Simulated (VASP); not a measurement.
# Si3BC8N16 (a cell with a defect) in VASP: electric field gradients with PBE

Aim: the electric field gradients of Si3BC8N16 (a cell with a defect) with PBE.

Program: VASP 6.6.1. These are calculated values, not measurements. Logs are shortened: lines on timing, memory, paths and dates and some standing lists are left out, and cuts for length are marked.

### Step 1. The crystal as given

The cell holds a defect, 28 atoms: a = 8.752 Å, b = 8.752 Å, c = 8.752 Å, α = 60.00°, β = 60.00°, γ = 60.00°.

### Step 2. Electric field gradients, PBE

INCAR

```
  ALGO = Fast
  EDIFF = 1E-8
  ENCUT = 520
  GGA = PE
  ISIF = 2
  ISMEAR = -1
  LASPH = True
  LCHARG = False
  LEFG = True
  LREAL = Auto
  LWAVE = False
  NBANDS = 84
  NELECT = 128.0
  NELM = 100
  PREC = Accurate
  SIGMA = 0.01
```

KPOINTS

```
k-points
0
Gamma
  3 3 3
```

POSCAR

```
Si3BC8N16
1.0
    0.0000000000      6.1885000000      6.1885000000
    6.1885000000      0.0000000000      6.1885000000
    6.1885000000      6.1885000000      0.0000000000
B Si C N
1 3 8 16
Direct
    0.0000000000      0.0000000000      0.0000000000
    0.5000000000      0.5000000000      0.5000000000
    0.2500000000      0.2500000000      0.2500000000
    0.7500000000      0.7500000000      0.7500000000
    0.3750000000      0.3750000000      0.3750000000
    0.8750000000      0.8750000000      0.8750000000
    0.8750000000      0.3750000000      0.3750000000
    0.3750000000      0.8750000000      0.8750000000
    0.3750000000      0.3750000000      0.8750000000
    0.8750000000      0.8750000000      0.3750000000
    0.3750000000      0.8750000000      0.3750000000
    0.8750000000      0.3750000000      0.8750000000
    0.4265000000      0.4265000000      0.4265000000
    0.9265000000      0.9265000000      0.9265000000
    0.0295000000      0.3235000000      0.3235000000
    0.5295000000      0.8235000000      0.8235000000
    0.4265000000      0.4265000000      0.7205000000
    0.9265000000      0.9265000000      0.2205000000
    0.3235000000      0.0295000000      0.3235000000
    0.8235000000      0.5295000000      0.8235000000
    0.7205000000      0.4265000000      0.4265000000
    0.2205000000      0.9265000000      0.9265000000
    0.3235000000      0.3235000000      0.3235000000
    0.8235000000      0.8235000000      0.8235000000
    0.4265000000      0.7205000000      0.4265000000
    0.9265000000      0.2205000000      0.9265000000
    0.3235000000      0.3235000000      0.0295000000
    0.8235000000      0.8235000000      0.5295000000
```

Potentials or basis: VASP PAW PBE potentials, release 64 (B, Si, C, N).

On the command line:

```
$ cat potpaw_PBE.64/B/POTCAR potpaw_PBE.64/Si/POTCAR potpaw_PBE.64/C/POTCAR potpaw_PBE.64/N/POTCAR > POTCAR
$ mpirun -np 1 vasp_std > vasp.out
```

OUTCAR:

```text
EDIFF = 1E-8
   ENCUT = 520
   GGA = PE
   ISIF = 2
   ISMEAR = -1
   LASPH = True
   LREAL = Auto
   NELECT = 128.0
   NELM = 100
   PREC = Accurate

 ion  position               nearest neighbor table
   1  0.000  0.000  0.000-  18 1.58  22 1.58  26 1.58  14 1.58
   2  0.500  0.500  0.500-  17 1.58  21 1.58  25 1.58  13 1.58
   3  0.250  0.250  0.250-  15 1.58  19 1.58  27 1.58  23 1.58
   4  0.750  0.750  0.750-  16 1.58  20 1.58  28 1.58  24 1.58
   5  0.375  0.375  0.375-  13 1.10  23 1.10
   6  0.875  0.875  0.875-  14 1.10  24 1.10
   7  0.875  0.375  0.375-  15 1.10  21 1.10
   8  0.375  0.875  0.875-  16 1.10  22 1.10
   9  0.375  0.375  0.875-  17 1.10  27 1.10
  10  0.875  0.875  0.375-  18 1.10  28 1.10
[... 16 lines left out ...]
  27  0.324  0.324  0.029-   9 1.10   3 1.58
  28  0.824  0.824  0.529-  10 1.10   4 1.58

  LATTYP: Found a face centered cubic cell.
 ALAT       =    12.3770000000

  Lattice vectors:

 A1 = (   0.0000000000,   6.1885000000,   6.1885000000)
 A2 = (   6.1885000000,   0.0000000000,   6.1885000000)
 A3 = (   6.1885000000,   6.1885000000,   0.0000000000)

Analysis of symmetry for initial positions (statically):
=====================================================================
 Subroutine PRICEL returns:
 Original cell was already a primitive cell.

 Routine SETGRP: Setting up the symmetry group for a
 face centered cubic supercell.

 Subroutine GETGRP returns: Found 24 space group operations
 (whereof 24 operations were pure point group operations)
 out of a pool of 48 trial point group operations.

The static configuration has the point symmetry T_d .

Analysis of symmetry for dynamics (positions and initial velocities):
=====================================================================
 Subroutine PRICEL returns:
 Original cell was already a primitive cell.

 Routine SETGRP: Setting up the symmetry group for a
 face centered cubic supercell.

 Subroutine GETGRP returns: Found 24 space group operations
 (whereof 24 operations were pure point group operations)
 out of a pool of 48 trial point group operations.

The dynamic configuration has the point symmetry T_d .

 Subroutine INISYM returns: Found 24 space group operations
 (whereof 24 operations are pure point group operations),
 and found     1 'primitive' translations

----------------------------------------------------------------------------------------

                                     Primitive cell

  volume of cell :     474.0086

  direct lattice vectors                    reciprocal lattice vectors
     0.000000000  6.188500000  6.188500000    -0.080795023  0.080795023  0.080795023
     6.188500000  0.000000000  6.188500000     0.080795023 -0.080795023  0.080795023
     6.188500000  6.188500000  0.000000000     0.080795023  0.080795023 -0.080795023

  length of vectors
     8.751860631  8.751860631  8.751860631     0.139941085  0.139941085  0.139941085

  position of ions in fractional coordinates (direct lattice)
     0.000000000  0.000000000  0.000000000
     0.500000000  0.500000000  0.500000000
     0.250000000  0.250000000  0.250000000
     0.750000000  0.750000000  0.750000000
     0.375000000  0.375000000  0.375000000
     0.875000000  0.875000000  0.875000000
[... 20 lines left out ...]
     0.323500000  0.323500000  0.029500000
     0.823500000  0.823500000  0.529500000

  ion indices of the primitive-cell ions
   primitive index   ion index
                 1           1
                 2           2
                 3           3
                 4           4
                 5           5
                 6           6
[... 20 lines left out ...]
                27          27
                28          28

----------------------------------------------------------------------------------------

 KPOINTS: k-points

Automatic generation of k-mesh.
 Grid dimensions read from file:
 generate k-points for:    3    3    3

 Generating k-lattice:

  Cartesian coordinates                     Fractional coordinates (reciprocal lattice)
    -0.026931674  0.026931674  0.026931674     0.333333333  0.000000000  0.000000000
     0.026931674 -0.026931674  0.026931674     0.000000000  0.333333333  0.000000000
     0.026931674  0.026931674 -0.026931674     0.000000000  0.000000000  0.333333333
[... 28 lines left out ...]
   ISTART =      0    job   : 0-new  1-cont  2-samecut
   ICHARG =      2    charge: 1-file 2-atom 10-const
   ISPIN  =      1    spin polarized calculation?
   LNONCOLLINEAR =      F non collinear calculations
   LSORBIT =      F    spin-orbit coupling
   LASPH  =      T    aspherical Exc in radial PAW
   ENCUT  =  520.0 eV  38.22 Ry    6.18 a.u.  16.27 16.27 16.27*2*pi/ulx,y,z
   NELM   =    100;   NELMIN=  2; NELMDL= -5     # of ELM steps
   EDIFF  = 0.1E-07   stopping-criterion for ELM
   LREAL  =      T    real-space projection
   EDIFFG = 0.1E-06   stopping-criterion for IOM
   NSW    =      0    number of steps for IOM
   IBRION =     -1    ionic relax: 0-MD 1-quasi-New 2-CG
   NFREE  =      0    steps in history (QN), initial steepest desc. (CG)
   ISIF   =      2    stress and relaxation
   ISYM   =      2    0-nonsym 1-usesym 2-fastsym
   POTIM  = 0.5000    time-step for ionic-motion
   TEBEG  =    0.0;   TEEND  =   0.0 temperature during run
   PSTRESS=    0.0 pullay stress
   NELECT =     128.0000    total number of electrons
   NUPDOWN=      -1.0000    fix difference up-down
   EMIN   =  10.00;   EMAX   =-10.00  energy-range for DOS
   EFERMI =   0.00;   METHOD = LEGACY
   ISMEAR =    -1;   SIGMA  =   0.01  broadening in eV -4-tet -1-fermi 0-gaus
   EFERMI_NEDOS =   21; number of points for ismear=-14 and -15
   IALGO  =     68    algorithm
   IMIX   =      4    mixing-type and parameters
     AMIX     =   0.40;   BMIX     =  1.00
     AMIX_MAG =   1.60;   BMIX_MAG =  1.00
  volume/ion in A,a.u.               =      16.93       114.24
  Fermi-wavevector in a.u.,A,eV,Ry     =   1.058155  1.999624 15.234344  1.119693
  Thomas-Fermi vector in A             =   2.193454
   LORBIT       =      0    0 simple, 1 ext, 2 COOP (PROOUT), +10 PAW based schemes
   GGA     = PE    functional components
   LHFCALC =     F    Hartree Fock is set to
   AEXX    =    0.0000 exact exchange contribution
   IVDW    =     0    specifies the selected vdW correction
   LEPSILON=     F    determine dielectric tensor
   LRPA    =     F    only Hartree local field effects (RPA)
 non-spin polarized calculation
 RMM-DIIS sequential band-by-band and
  energy-cutoff  :      520.00
  volume of cell :      474.01
 maximum number of plane-waves:     12776
 NGX is ok and might be reduce to    70
   NGX = 33   NGY = 33   NGZ = 33

 number of electron     128.0000000 magnetization

 Free energy of the ion-electron system (eV)
  ---------------------------------------------------
  ext. energy  EPLUGINS =         0.00000000
  ---------------------------------------------------
  free energy    TOTEN  =      -219.02448707 eV

  energy without entropy =     -219.02448707  energy(sigma->0) =     -219.02448707

 E-fermi :   0.5762     XC(G=0):  -7.0636

 val. band max:        0.2762751509   @ k =   0.0000   0.0000   0.0000
 cond. band min:       3.4109147510   @ k =   0.0000   0.0000   0.0000
 fundamental gap:      3.1346396002
 Fermi energy:         0.5762457349

 k-point     1 :       0.0000    0.0000    0.0000
  band No.  band energies     occupation
      1     -20.8090      2.00000
      2     -20.3497      2.00000
      3     -20.3497      2.00000
      4     -20.3497      2.00000
      5     -19.3044      2.00000
      6     -19.2678      2.00000
[... 305 lines left out ...]
     75       5.9907      0.00000
     76       6.1976      0.00000
 [bands above 76 left out]

------------------------ aborting loop because EDIFF is reached ----------------------------------------

  FORCE on cell =-STRESS in cart. coord.  units (eV):
  Direction    XX          YY          ZZ          XY          YZ          ZX
  --------------------------------------------------------------------------------------
  -------------------------------------------------------------------------------------
  Total      120.8386502    120.8386502    120.8386502     -0.0000000     -0.0000000     -0.0000000
  in kB      408.4418797    408.4418797    408.4418797     -0.0000000     -0.0000000     -0.0000000
  external PRESSURE =     408.4418797 kB  Pullay stress =       0.0000000 kB

 VOLUME and BASIS-vectors are now :
 -----------------------------------------------------------------------------
  energy-cutoff  :      520.00
  volume of cell :      474.01
      direct lattice vectors                 reciprocal lattice vectors
     0.000000000  6.188500000  6.188500000    -0.080795023  0.080795023  0.080795023
     6.188500000  0.000000000  6.188500000     0.080795023 -0.080795023  0.080795023
     6.188500000  6.188500000  0.000000000     0.080795023  0.080795023 -0.080795023

 POSITION                                       TOTAL-FORCE (eV/Angst)
 -----------------------------------------------------------------------------------
      0.00000      0.00000      0.00000        -0.000000     -0.000000     -0.000000
      6.18850      6.18850      6.18850        -0.000000     -0.000000     -0.000000
      3.09425      3.09425      3.09425        -0.000000     -0.000000     -0.000000
      9.28275      9.28275      9.28275        -0.000000     -0.000000     -0.000000
      4.64138      4.64138      4.64138        -0.022898     -0.022898     -0.022898
     10.82988     10.82988     10.82988         1.668413      1.668413      1.668413
[... 20 lines left out ...]
      2.18454      2.18454      4.00396         5.518526      5.518526     -5.518526
      8.37304      8.37304     10.19246         6.500338      6.500338     -6.500338
 -----------------------------------------------------------------------------------
    total drift:                               -0.000000     -0.000000     -0.000000

  FREE ENERGIE OF THE ION-ELECTRON SYSTEM (eV)
  ---------------------------------------------------
  free  energy   TOTEN  =      -219.0244870655 eV

  energy  without entropy=     -219.0244870655  energy(sigma->0) =     -219.02448707

 Electric field gradients (V/A^2)
---------------------------------------------------------------------
 ion       V_xx      V_yy      V_zz      V_xy      V_xz      V_yz
---------------------------------------------------------------------
   1       0.000    -0.000    -0.000     0.000     0.000     0.000
   2       0.000     0.000    -0.000     0.000     0.000     0.000
   3      -0.000    -0.000    -0.000     0.000     0.000     0.000
   4      -0.000     0.000     0.000     0.000     0.000     0.000
   5       0.000     0.000     0.000   -29.012   -29.012   -29.012
   6       0.000    -0.000    -0.000   -26.778   -26.778   -26.778
[... 20 lines left out ...]
  27      -0.000    -0.000     0.000     1.334    -1.334    -1.334
  28      -0.000    -0.000     0.000     3.185    -3.185    -3.185
---------------------------------------------------------------------

 Electric field gradients after diagonalization (V/A^2)
 (convention: |V_zz| > |V_xx| > |V_yy|)
----------------------------------------------------------------------
 ion       V_xx      V_yy      V_zz     asymmetry (V_yy - V_xx)/ V_zz
----------------------------------------------------------------------
   1      -0.000    -0.000     0.000       0.000
   2      -0.000    -0.000     0.000       0.000
   3      -0.000    -0.000     0.000       0.000
   4      -0.000    -0.000     0.000       0.000
   5      29.012    29.012   -58.024       0.000
   6      26.778    26.778   -53.555       0.000
[... 20 lines left out ...]
  27      -1.334    -1.334     2.668       0.000
  28      -3.185    -3.185     6.370       0.000
----------------------------------------------------------------------

           NMR quadrupolar parameters

 Cq : quadrupolar parameter    Cq=e*Q*V_zz/h
 eta: asymmetry parameters     (V_yy - V_xx)/ V_zz
 Q  : nuclear electric quadrupole moment in mb (millibarn)
----------------------------------------------------------------------
 ion       Cq(MHz)       eta       Q (mb)
----------------------------------------------------------------------
   1       0.000       0.000       1.000
   2       0.000       0.000       1.000
   3       0.000       0.000       1.000
   4       0.000       0.000       1.000
   5      -0.140       0.000       1.000
   6      -0.129       0.000       1.000
[... 20 lines left out ...]
  27       0.006       0.000       1.000
  28       0.015       0.000       1.000
----------------------------------------------------------------------
```

Wall time 4.8 min (1 thread of Intel Xeon 6975P-C (Granite Rapids), shared host); peak memory 0.77 GiB.

What came out:

```
Free energy            : -219.0245 eV
Largest force          : 15.109 eV/Å
Band gap on the k mesh : 3.13 eV, direct
```

Forces on the atoms (eV/Å):
```
B    0.000  0.000  0.000
Si   0.000  0.000  0.000
Si   0.000  0.000  0.000
Si   0.000  0.000  0.000
C   -0.023 -0.023 -0.023
C    1.668  1.668  1.668
C   -0.023  0.023  0.023
C    1.668 -1.668 -1.668
C    0.023  0.023 -0.023
C   -1.668 -1.668  1.668
C    0.023 -0.023  0.023
C   -1.668  1.668 -1.668
N    5.544  5.544  5.544
N    8.723  8.723  8.723
N   -5.519  5.519  5.519
N   -6.500  6.500  6.500
N   -5.544 -5.544  5.544
N   -8.723 -8.723  8.723
N    5.519 -5.519  5.519
N    6.500 -6.500  6.500
N    5.544 -5.544 -5.544
N    8.723 -8.723 -8.723
N   -5.519 -5.519 -5.519
N   -6.500 -6.500 -6.500
N   -5.544  5.544 -5.544
N   -8.723  8.723 -8.723
N    5.519  5.519 -5.519
N    6.500  6.500 -6.500
```

Electric field gradients, principal values (V/Å²):
| atom | Vxx | Vyy | Vzz |
| --- | --- | --- | --- |
| 1 B | 0.000 | 0.000 | 0.000 |
| 2 Si | 0.000 | 0.000 | 0.000 |
| 3 Si | 0.000 | 0.000 | 0.000 |
| 4 Si | 0.000 | 0.000 | 0.000 |
| 5 C | 29.012 | 29.012 | -58.024 |
| 6 C | 26.778 | 26.778 | -53.555 |
| 7 C | 29.013 | 29.013 | -58.026 |
| 8 C | 26.778 | 26.778 | -53.557 |
| 9 C | 29.013 | 29.013 | -58.026 |
| 10 C | 26.778 | 26.778 | -53.557 |
| 11 C | 29.013 | 29.013 | -58.026 |
| 12 C | 26.778 | 26.778 | -53.557 |
| 13 N | -1.351 | -1.351 | 2.701 |
| 14 N | -6.044 | -6.044 | 12.088 |
| 15 N | -1.334 | -1.334 | 2.668 |
| 16 N | -3.185 | -3.185 | 6.370 |
| 17 N | -1.351 | -1.352 | 2.703 |
| 18 N | -6.044 | -6.045 | 12.089 |
| 19 N | -1.334 | -1.334 | 2.668 |
| 20 N | -3.185 | -3.185 | 6.370 |
| 21 N | -1.351 | -1.352 | 2.703 |
| 22 N | -6.044 | -6.045 | 12.089 |
| 23 N | -1.333 | -1.333 | 2.667 |
| 24 N | -3.184 | -3.184 | 6.368 |
| 25 N | -1.351 | -1.352 | 2.703 |
| 26 N | -6.044 | -6.045 | 12.089 |
| 27 N | -1.334 | -1.334 | 2.668 |
| 28 N | -3.185 | -3.185 | 6.370 |

Caveat: the cell carries a net charge on a neutralising background, which shifts energy and pressure; the cell is charged against a uniform background, so pressure and absolute levels hang on convention; the pressure on the cell as given is tens of GPa; the standard files for N, O and F lose accuracy on very short bonds.
